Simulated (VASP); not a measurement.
## From VASP inputs to the unnamed code: CsGeBr₃ (database structure)

INCAR

```
PREC = Accurate
LASPH = .TRUE.
NELM = 120
ENCUT = 520
IBRION = -1
NSW = 0
ISMEAR = 0
SIGMA = 0.01
NBANDS = 30
LREAL = .FALSE.
LWAVE = .FALSE.
EDIFF = 1E-7
LCHARG = .FALSE.
ALGO = Normal
METAGGA = R2SCAN
ISIF = 2
```

KPOINTS

```
KPOINTS created by Atomic Simulation Environment
0
Gamma
4 4 4
0 0 0
```

KPOINTS_OPT

```
special points
8
Reciprocal
0.0000000000 0.0000000000 0.0000000000 1
0.5000000000 0.5000000000 0.5000000000 1
0.5275505591 0.4724494409 0.5000000000 1
0.5000000000 -0.4724494409 0.4724494409 1
0.5000000000 0.0000000000 0.0000000000 1
0.4862247204 -0.4862247204 0.0000000000 1
0.5137752796 0.0000000000 0.4862247204 1
0.5000000000 0.0000000000 0.5000000000 1
```

POSCAR

```
Cs Ge Br
 1.0000000000000000
     3.9788867884919084    2.2972113584108493    3.3919451218627197
    -3.9788867884919084    2.2972113584108493    3.3919451218627197
     0.0000000000000000   -4.5944227168216987    3.3919451218627197
 Cs  Ge  Br
   1   1   3
Cartesian
  0.0000000000000000 -0.0000000000000000  0.0112133622303219
 -0.0000000000000001  0.0000000000000001  4.8315939889344932
 -1.8831738983809512 -1.0872509571611193  3.5347035782718645
 -0.0000000000000001  2.1745019143222390  3.5347035782718645
  1.8831738983809510 -1.0872509571611191  3.5347035782718645
```

VASP ran with the recommended PBE PAW datasets (44 valence electrons in the cell).

Q: Write an unnamed-code input for this cell and level of theory.

A: 

```yaml
crystal:
  lattice:
    - [3.9788867885, 2.2972113584, 3.3919451219]
    - [-3.9788867885, 2.2972113584, 3.3919451219]
    - [0.0, -4.5944227168, 3.3919451219]
  atoms:
    - { symbol: Cs, position: [0.0011019599, 0.0011019599, 0.0011019599] }
    - { symbol: Ge, position: [0.4748105502, 0.4748105502, 0.4748105502] }
    - { symbol: Br, position: [0.0318347291, 0.5051263804, 0.5051263804] }
    - { symbol: Br, position: [0.5051263804, 0.5051263804, 0.0318347291] }
    - { symbol: Br, position: [0.5051263804, 0.0318347291, 0.5051263804] }
kpoints:
  mp_grid: { grid: [4, 4, 4] }
  band_path:
    path:
      - [0.0, 0.0, 0.0]
      - [0.5, 0.5, 0.5]
      - [0.5275505591, 0.4724494409, 0.5]
      - [0.5, -0.4724494409, 0.4724494409]
      - [0.5, 0.0, 0.0]
      - [0.4862247204, -0.4862247204, 0.0]
      - [0.5137752796, 0.0, 0.4862247204]
      - [0.5, 0.0, 0.5]
    npoints: 1
hamiltonian:
  xc: r2scan
scf:
  occupations: { method: fixed }
  n_extra_bands: 5
output:
  forces: true
  stress: true
  eigenvalues: true
  write_density: true
  write_potential: true
  elf: true
  volumetric_format: npy
```

Other inputs would serve too.

```
                              VASP  unnamed
gap between bands v and c  1.65 eV  1.66 eV
         least direct gap  1.65 eV  1.66 eV
                 pressure  0.0 GPa  0.0 GPa
```

Each program uses its own PAW datasets. VASP's cell holds 44 valence electrons and the unnamed code's 44. The unnamed code's stress includes a Pulay correction; VASP's doesn't.

The r2SCAN single point behind this (5 atoms in its input) needed 3.4 min of wall time on one MPI rank of Intel Xeon Platinum 8488C. Command: `mpirun -np 1 vasp_std`. The host was shared, so the time is rough.
